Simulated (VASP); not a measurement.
**CoSn under several levels and settings**

Several runs on CoSn, each with its own level, job or cell. The steps: reference run, full relaxation (AM05, cell expanded, through ASE), relaxing cell and atoms (PBE + D3 + SOC, cell strained, through ASE) and full relaxation (LAK + SOC, through ASE). The start is a computed cell from the Materials Project.

Calculated with VASP 6.6.1; PBE, spin-polarised from a ferromagnetic start; plane waves and PAW (Sn_d, Co), in the first sound run; inputs show where later runs differ.

Report form: the programs' logs are mostly left out.

**1. The structure**

It takes space group P6/mmm (No. 191, hexagonal). Conventional cell: a = 5.246 Å, b = 5.246 Å, c = 4.188 Å, α = 90.00°, β = 90.00°, γ = 120.00°. Nearest to Sn lie 6 Co at 2.62 Å. Nearest to Sn lie 6 Co at 2.58 Å. Co has 6 Sn at 2.58 to 2.62 Å and 4 Co at 2.62 Å nearest. Farther neighbours are not listed.

**2. Reference run**

A single point gives energy, forces and stress at these settings. PBE, the usual starting point, adds the gradient of the density.

INCAR

```
SYSTEM = CoSn
PREC = Accurate
ENCUT = 400
EDIFF = 1E-06
NELM = 100
ISMEAR = -1
SIGMA = 0.05
LREAL = .FALSE.
ALGO = Normal
GGA = PE
NBANDS = 45
ISPIN = 2
MAGMOM = 0 0 0 2 2 2
LMAXMIX = 4
LORBIT = 11
LWAVE = .FALSE.
LCHARG = .FALSE.
KPAR = 2
ISIF = 2
```

POSCAR

```
CoSn
1.0
    5.2460399276      0.0000000000      0.0000000000
   -2.6230199638      4.5432038466      0.0000000000
    0.0000000000      0.0000000000      4.1875903000
Sn Co
3 3
Direct
    0.0000000000      0.0000000000      0.0000000000
    0.3333333333      0.6666666667      0.5000000000
    0.6666666667      0.3333333333      0.5000000000
    0.5000000000      0.0000000000      0.0000000000
    0.5000000000      0.5000000000      0.0000000000
    0.0000000000      0.5000000000      0.0000000000
```

KPOINTS

```
Automatic mesh
0
Gamma
6 6 7
0 0 0
```

The projector-augmented-wave data sets are Sn_d and Co (PBE family, release 64).

Command:

```console
> mpirun -np 2 vasp_std
```

It took 53 s on 2 MPI ranks of Intel Xeon 6975P-C (Granite Rapids), shared host; peak memory 0.55 GiB.

The moments of the start collapse, so the state is non-magnetic; other starts or orders were not tried. LASPH is off, so gradient terms of the non-spherical density inside the spheres are left out; for open d or f shells this can shift gaps and moments. At this level the cell is under a pressure of 3.7 GPa, so at these settings it is away from equilibrium.

Numbers from this step:

| Item | Value |
| --- | --- |
| SCF cycles | 16 |
| electrons | 69 |
| bands | 45 |
| irreducible k-points | 28 |
| symmetry operations | 24 |
| free energy (TOTEN) | -33.21 eV |
| energy at zero smearing | -33.20 eV |
| Fermi energy | 10.22 eV |
| pressure | 3.711 GPa |
| metallic | yes |

The spin moment in the PAW sphere vanishes on all atoms.

The pressure is 3.71 GPa and the largest force 0.000 eV/Å, so the cell is not at a minimum at these settings.

**3. Full relaxation (AM05, cell expanded, through ASE)**

This step: AM05, spin-polarised from a ferrimagnetic start; plane waves and PAW (Sn_d, Co) (VASP 6.6.1).

Properties are meant for the cell that this level of theory prefers, so cell and atoms are relaxed first (ISIF = 3) until forces and stress are small; EDIFFG sets the threshold. AM05 is built from the electron gas and the surface model, and does well on lattice constants.

run.py

```python
import numpy as np
from ase.calculators.vasp import Vasp
from ase.io import read

atoms = read('CoSn.xyz')

calc = Vasp(
    xc='am05',
    pp='PBE',
    prec='Accurate',
    encut=400,
    ediff=1e-06,
    nelm=100,
    ismear=2,
    sigma=0.2,
    lreal=False,
    algo='Normal',
    nbands=45,
    ispin=2,
    lmaxmix=4,
    lorbit=11,
    lwave=False,
    lcharg=False,
    kpar=2,
    ibrion=2,
    nsw=60,
    isif=3,
    ediffg=-0.01,
    pp_version='64',
    setups={'Sn': '_d', 'Co': ''},
    kpts=(5, 5, 5),
    gamma=True,
    txt='vasp.out',
    magmom=[0.0, 0.0, 0.0, 2.0, -2.0, 2.0],
)
atoms.calc = calc

print("energy (eV):", round(atoms.get_potential_energy(), 6))
print("Fermi level (eV):", round(calc.get_fermi_level(), 4))
print("forces (eV/A):")
print(np.round(atoms.get_forces(), 4))
print("stress (GPa, Voigt, tension positive):", np.round(atoms.get_stress() * 160.21766, 3))
print("magnetic moment (muB):", round(atoms.get_magnetic_moment(), 3))
print("cell (A, degrees):", np.round(atoms.cell.cellpar(), 4))
print("volume (A^3):", round(atoms.get_volume(), 4))
print("positions:")
print(np.round(atoms.get_scaled_positions(), 5))
```

CoSn.xyz

```xyz
6
Lattice="5.3823612549 0.0000000000 0.0000000000 -2.6911806275 4.6612615791 0.0000000000 0.0000000000 0.0000000000 4.2964072125" Properties=species:S:1:pos:R:3 pbc="T T T"
Sn     0.0000000000      0.0000000000      0.0000000000
Sn    -0.0000000003      3.1075077196      2.1482036062
Sn     2.6911806277      1.5537538595      2.1482036062
Co     2.6911806274      0.0000000000      0.0000000000
Co     1.3455903137      2.3306307895      0.0000000000
Co    -1.3455903138      2.3306307895      0.0000000000
```

Command:

```console
> export ASE_VASP_COMMAND="mpirun -np 2 vasp_std"
> python run.py
```

Wall time 3.5 min (2 MPI ranks); peak memory 0.57 GiB.

The k-mesh is coarse for a metal. The PAW data sets were made with PBE, which is usual practice but a small mismatch for other functionals. After so large a change of volume the plane waves of the start cell no longer fit, so the final stress carries a basis-set error. The run keeps the 8 symmetry operations of its start, so it cannot find a distortion of lower symmetry.

Step by step:

```
step  energy less that of the first step (eV)  largest force (eV/Å)  pressure (GPa)  volume (Å³)
   1                                   0.0000                0.0001          -11.31       107.79
   2                                   0.0347                0.0001           17.01        89.19
   3                                  -0.3852                0.0002           -0.24        98.00
   4                                  -0.3853                0.0000            0.08        97.81
   5                                  -0.3854                0.0002            0.06        97.81
```

```csv
"conventional cell, symmetrised",before,after,change
a (Å),5.382,5.205,-3.3 %
b (Å),5.382,5.205,-3.3 %
c (Å),4.296,4.169,-3.0 %
volume (Å³/atom),17.97,16.30,-9.3 %
```

The relaxed structure:

```cif
data_structure
_symmetry_space_group_name_H-M 'P 1'
_symmetry_Int_Tables_number 1
_cell_length_a 5.2051
_cell_length_b 5.2051
_cell_length_c 4.1688
_cell_angle_alpha 90.000
_cell_angle_beta 90.000
_cell_angle_gamma 120.000
_cell_volume 97.81
loop_
_atom_site_label
_atom_site_type_symbol
_atom_site_fract_x
_atom_site_fract_y
_atom_site_fract_z
_atom_site_occupancy
Sn1 Sn 0.00000 0.00000 0.00000 1
Sn2 Sn 0.33333 0.66667 0.50000 1
Sn3 Sn 0.66667 0.33333 0.50000 1
Co4 Co 0.50000 0.00000 0.00000 1
Co5 Co 0.50000 0.50000 0.00000 1
Co6 Co 0.00000 0.50000 0.00000 1
```

This step gave:

```yaml
irreducible_k_points: 27
symmetry_operations: 8
free_energy_toten: -35.47 eV
energy_at_zero_smearing: -35.48 eV
fermi_energy: 10.19 eV
pressure: 0.05570 GPa
moment_of_the_cell_from_the_last_line_of_the_log: 0 μB
scf_cycles_over_all_ionic_steps: 65
```

It ends with forces that vanish by symmetry and a pressure of 0.06 GPa.

**4. Relaxing cell and atoms (PBE + D3 + SOC, through ASE)**

This step: PBE with D3, spin-orbit coupling, spin-polarised from a ferrimagnetic start; plane waves and PAW (Sn_d, Co) (VASP 6.6.1).

The start need not lie at this functional's minimum. ISIF = 3 frees volume, shape and positions, and EDIFFG sets the threshold on forces and stress at which the search stops. A dispersion term adds the long-range attraction that semilocal functionals lack. D3 makes the C6 coefficients depend on coordination; zero damping switches the term off at short range. Spin-orbit coupling needs spinors and the noncollinear program, where each band holds one electron.

run.py

```python
import numpy as np
from ase.calculators.vasp import Vasp
from ase.io import read

atoms = read('CoSn.cif')

calc = Vasp(
    xc='pbe',
    pp='PBE',
    prec='Accurate',
    encut=400,
    ediff=1e-06,
    nelm=100,
    ismear=0,
    sigma=0.1,
    lreal=False,
    algo='Normal',
    ivdw=11,
    lnoncollinear=True,
    nbands=84,
    gga_compat=False,
    lasph=True,
    lsorbit=True,
    lorbmom=True,
    isym=-1,
    lmaxmix=4,
    lorbit=11,
    lwave=False,
    lcharg=False,
    kpar=2,
    ibrion=2,
    nsw=60,
    isif=3,
    ediffg=-0.01,
    pp_version='54',
    setups={'Sn': '_d', 'Co': ''},
    kpts=(4, 4, 4),
    gamma=True,
    txt='vasp.out',
    custom={'MAGMOM': '0 0 0 0 0 0 0 0 0 1.155 1.155 1.155 -1.155 -1.155 -1.155 1.155 1.155 1.155'},
)
atoms.calc = calc

print("energy (eV):", round(atoms.get_potential_energy(), 6))
print("Fermi level (eV):", round(calc.get_fermi_level(), 4))
print("forces (eV/A):")
print(np.round(atoms.get_forces(), 4))
print("stress (GPa, Voigt, tension positive):", np.round(atoms.get_stress() * 160.21766, 3))
print("cell (A, degrees):", np.round(atoms.cell.cellpar(), 4))
print("volume (A^3):", round(atoms.get_volume(), 4))
print("positions:")
print(np.round(atoms.get_scaled_positions(), 5))
```

CoSn.cif

```cif
data_CoSn
_cell_length_a 5.28769362
_cell_length_b 5.15324635
_cell_length_c 4.19101814
_cell_angle_alpha 90.21668911
_cell_angle_beta 88.36312326
_cell_angle_gamma 119.02898723
_space_group_name_H-M_alt 'P1'
_space_group_name_Hall 'P 1'
_space_group_IT_number 1
loop_
_space_group_symop_operation_xyz
'x,y,z'
loop_
_atom_site_label
_atom_site_type_symbol
_atom_site_symmetry_multiplicity
_atom_site_Wyckoff_symbol
_atom_site_fract_x
_atom_site_fract_y
_atom_site_fract_z
_atom_site_occupancy
Sn1 Sn 1 a 0.0000000000 0.0000000000 0.0000000000 1
Sn2 Sn 1 a 0.3333333333 0.6666666667 0.5000000000 1
Sn3 Sn 1 a 0.6666666667 0.3333333333 0.5000000000 1
Co1 Co 1 a 0.5000000000 0.0000000000 0.0000000000 1
Co2 Co 1 a 0.5000000000 0.5000000000 0.0000000000 1
Co3 Co 1 a 0.0000000000 0.5000000000 0.0000000000 1
```

The projector-augmented-wave data sets are Sn_d and Co (PBE family, release 54).

Command:

```console
> export ASE_VASP_COMMAND="mpirun -np 2 vasp_ncl"
> python run.py
```

Run time: 34 min. Hardware: 2 MPI ranks; peak memory 1.4 GiB.

The magnetic state follows from one typed start and may not be the lowest. LASPH is switched on together with spin-orbit coupling, so the change from the scalar run holds both. Dispersion corrections of this kind ignore metallic screening and tend to overbind metals.

Relaxation path:

```
step  energy less that of the first step (eV)  largest force (eV/Å)  pressure (GPa)  volume (Å³)
   1                                   0.0000                0.2399           -0.37        99.81
   2                                  -0.0515                0.1047            0.25        99.22
   3                                  -0.0518                0.1359            0.32        99.16
   4                                  -0.0538                0.0581           -0.34        99.62
   5                                  -0.0538                0.0620           -0.25        99.60
   6                                  -0.0538                0.0592           -0.32        99.61
   7                                  -0.0543                0.0045            0.10        99.27
   8                                  -0.0543                0.0173            0.01        99.36
   9                                  -0.0544                0.0098            0.04        99.35
```

| cell as run | before | after | change |
| --- | --- | --- | --- |
| a (Å) | 5.288 | 5.239 | -0.9 % |
| b (Å) | 5.153 | 5.234 | +1.6 % |
| c (Å) | 4.191 | 4.182 | -0.2 % |
| α (°) | 90.22 | 90.00 | -0.2 % |
| β (°) | 88.36 | 90.00 | +1.8 % |
| γ (°) | 119.03 | 119.97 | +0.8 % |
| volume (Å³/atom) | 16.63 | 16.56 | -0.5 % |

Final coordinates:

```
Sn Co
1.0
     5.23803   -0.07981   -0.07367
    -2.54516    4.57353    0.01010
     0.05934    0.02371    4.18159
Sn Co
3 3
Cartesian
  0.0000 0.0000 0.0000
  0.0775 3.0337 2.0729
  2.6748 1.4837 2.0451
  2.6190 -0.0399 -0.0368
  1.3464 2.2469 -0.0318
  -1.2726 2.2868 0.0050
```

This step gave:

- bands: 84
- irreducible k-points: 64
- free energy (TOTEN): -35.26 eV
- energy at zero smearing: -35.26 eV
- Fermi energy: 10.36 eV
- pressure: 0.04105 GPa
- SCF cycles over all ionic steps: 85

The spin moment in the PAW sphere vanishes on all atoms.

The orbital moment vanishes on all atoms.

On-site spin-orbit energy by atom:

```csv
atom,on-site spin-orbit energy (eV)
Sn1,-0.105
Sn2,-0.105
Sn3,-0.105
Co4,-0.017
Co5,-0.017
Co6,-0.017
```

It ends with a largest force of 0.010 eV/Å and a pressure of 0.04 GPa.

**5. Full relaxation (LAK + SOC, through ASE)**

This step: LAK, spin-orbit coupling, spin-polarised from a ferromagnetic start; plane waves and PAW (Sn_d, Co) (VASP 6.6.1).

Properties are meant for the cell that this level of theory prefers, so cell and atoms are relaxed first (ISIF = 3) until forces and stress are small; EDIFFG sets the threshold. LAK is a meta-GGA built to open gaps without exact exchange.

run.py, as its differences from that of step 4:

```diff
@@ -7,3 +7,2 @@
 calc = Vasp(
-    xc='pbe',
     pp='PBE',
@@ -13,7 +12,8 @@
     nelm=100,
-    ismear=0,
-    sigma=0.1,
+    ismear=1,
+    sigma=0.2,
     lreal=False,
     algo='Normal',
-    ivdw=11,
+    metagga='LAK',
+    lasph=True,
     lnoncollinear=True,
@@ -21,3 +21,2 @@
     gga_compat=False,
-    lasph=True,
     lsorbit=True,
@@ -34,8 +33,8 @@
     ediffg=-0.01,
-    pp_version='54',
+    pp_version='64',
     setups={'Sn': '_d', 'Co': ''},
-    kpts=(4, 4, 4),
+    kpts=(4, 4, 5),
     gamma=True,
     txt='vasp.out',
-    custom={'MAGMOM': '0 0 0 0 0 0 0 0 0 1.155 1.155 1.155 -1.155 -1.155 -1.155 1.155 1.155 1.155'},
+    custom={'MAGMOM': '0 0 0 0 0 0 0 0 0 1.155 1.155 1.155 1.155 1.155 1.155 1.155 1.155 1.155'},
 )
```

CoSn.cif, as its differences from that of step 4:

```diff
@@ -1,8 +1,8 @@
 data_CoSn
-_cell_length_a 5.28769362
-_cell_length_b 5.15324635
-_cell_length_c 4.19101814
-_cell_angle_alpha 90.21668911
-_cell_angle_beta 88.36312326
-_cell_angle_gamma 119.02898723
+_cell_length_a 5.24603993
+_cell_length_b 5.24603993
+_cell_length_c 4.18759030
+_cell_angle_alpha 90.00000000
+_cell_angle_beta 90.00000000
+_cell_angle_gamma 120.00000000
 _space_group_name_H-M_alt 'P1'
```

Potentials, in the order of the species: Sn_d and Co (PBE family, release 64).

The job ended after 18 min (2 MPI ranks).

The run was cut off at its time limit.

More ranks or a longer limit would be the way on.

**6. Results**

* pressure (PBE, 6×6×7 mesh, ferromagnetic start): 3.71 GPa
* moment of the cell (PBE, 6×6×7 mesh, ferromagnetic start): 0 μB
* relaxed volume (AM05, 5×5×5 mesh, cell expanded, ferrimagnetic start): 16.30 Å³/atom
* relaxed conventional cell a, b, c (AM05, 5×5×5 mesh, cell expanded, ferrimagnetic start): 5.205, 5.205, 4.169 Å; angles 90.0, 90.0, 120.0°
* space group after relaxing, within 0.02 Å (AM05, 5×5×5 mesh, cell expanded, ferrimagnetic start): P6/mmm (No. 191)
* relaxed volume (PBE + D3 + SOC, 4×4×4 mesh, cell strained, ferrimagnetic start): 16.56 Å³/atom
* relaxed conventional cell a, b, c (PBE + D3 + SOC, 4×4×4 mesh, cell strained, ferrimagnetic start): 5.237, 5.237, 4.182 Å; angles 90.0, 90.0, 120.0°
* space group after relaxing, within 0.02 Å (lengths above averaged to it): P6/mmm (No. 191)

**Reading.** Total energies from different functionals or data sets have different zeros and can't be compared. Full relaxation (AM05, cell expanded, through ASE): The cell shrank by 9.3 % in volume. Relaxing cell and atoms (PBE + D3 + SOC, cell strained, through ASE): The cell shrank by 0.5 % in volume. Relaxing cell and atoms (PBE + D3 + SOC, cell strained, through ASE): Of the on-site spin-orbit energy by atom, the largest in size is -0.105 eV, on Sn1; means by element: Sn -0.105, Co -0.017. The k-sampling is coarse for a metal, so the Fermi level, moments, pressures and the shape of the cell carry errors. Only the typed magnetic starts were tried, so the magnetic ground state may differ and with it the other results. No search among competing phases was made, and a listed structure need not be the one stable at ambient conditions. All values are for a static lattice at zero temperature.

[Lines on the potential files, build, host, timing and source positions are cut from VASP's logs without a mark.]

[Logs are printed without paths, hosts, clocks, repeated set-up lines and the standing remarks that a program may print on its own settings, such as how far it seeks lower states.]

[Hosts, paths, dates, database ids (printed as entryN), source tags and the programs' standing remarks are cut or masked in the printed files.]

[A measured line is paired with the nearest computed mode of its activity, which favours agreement.]

[In band tables of VASP the shares of atoms and orbitals are scaled to a sum of 1 inside the atoms' spheres.]
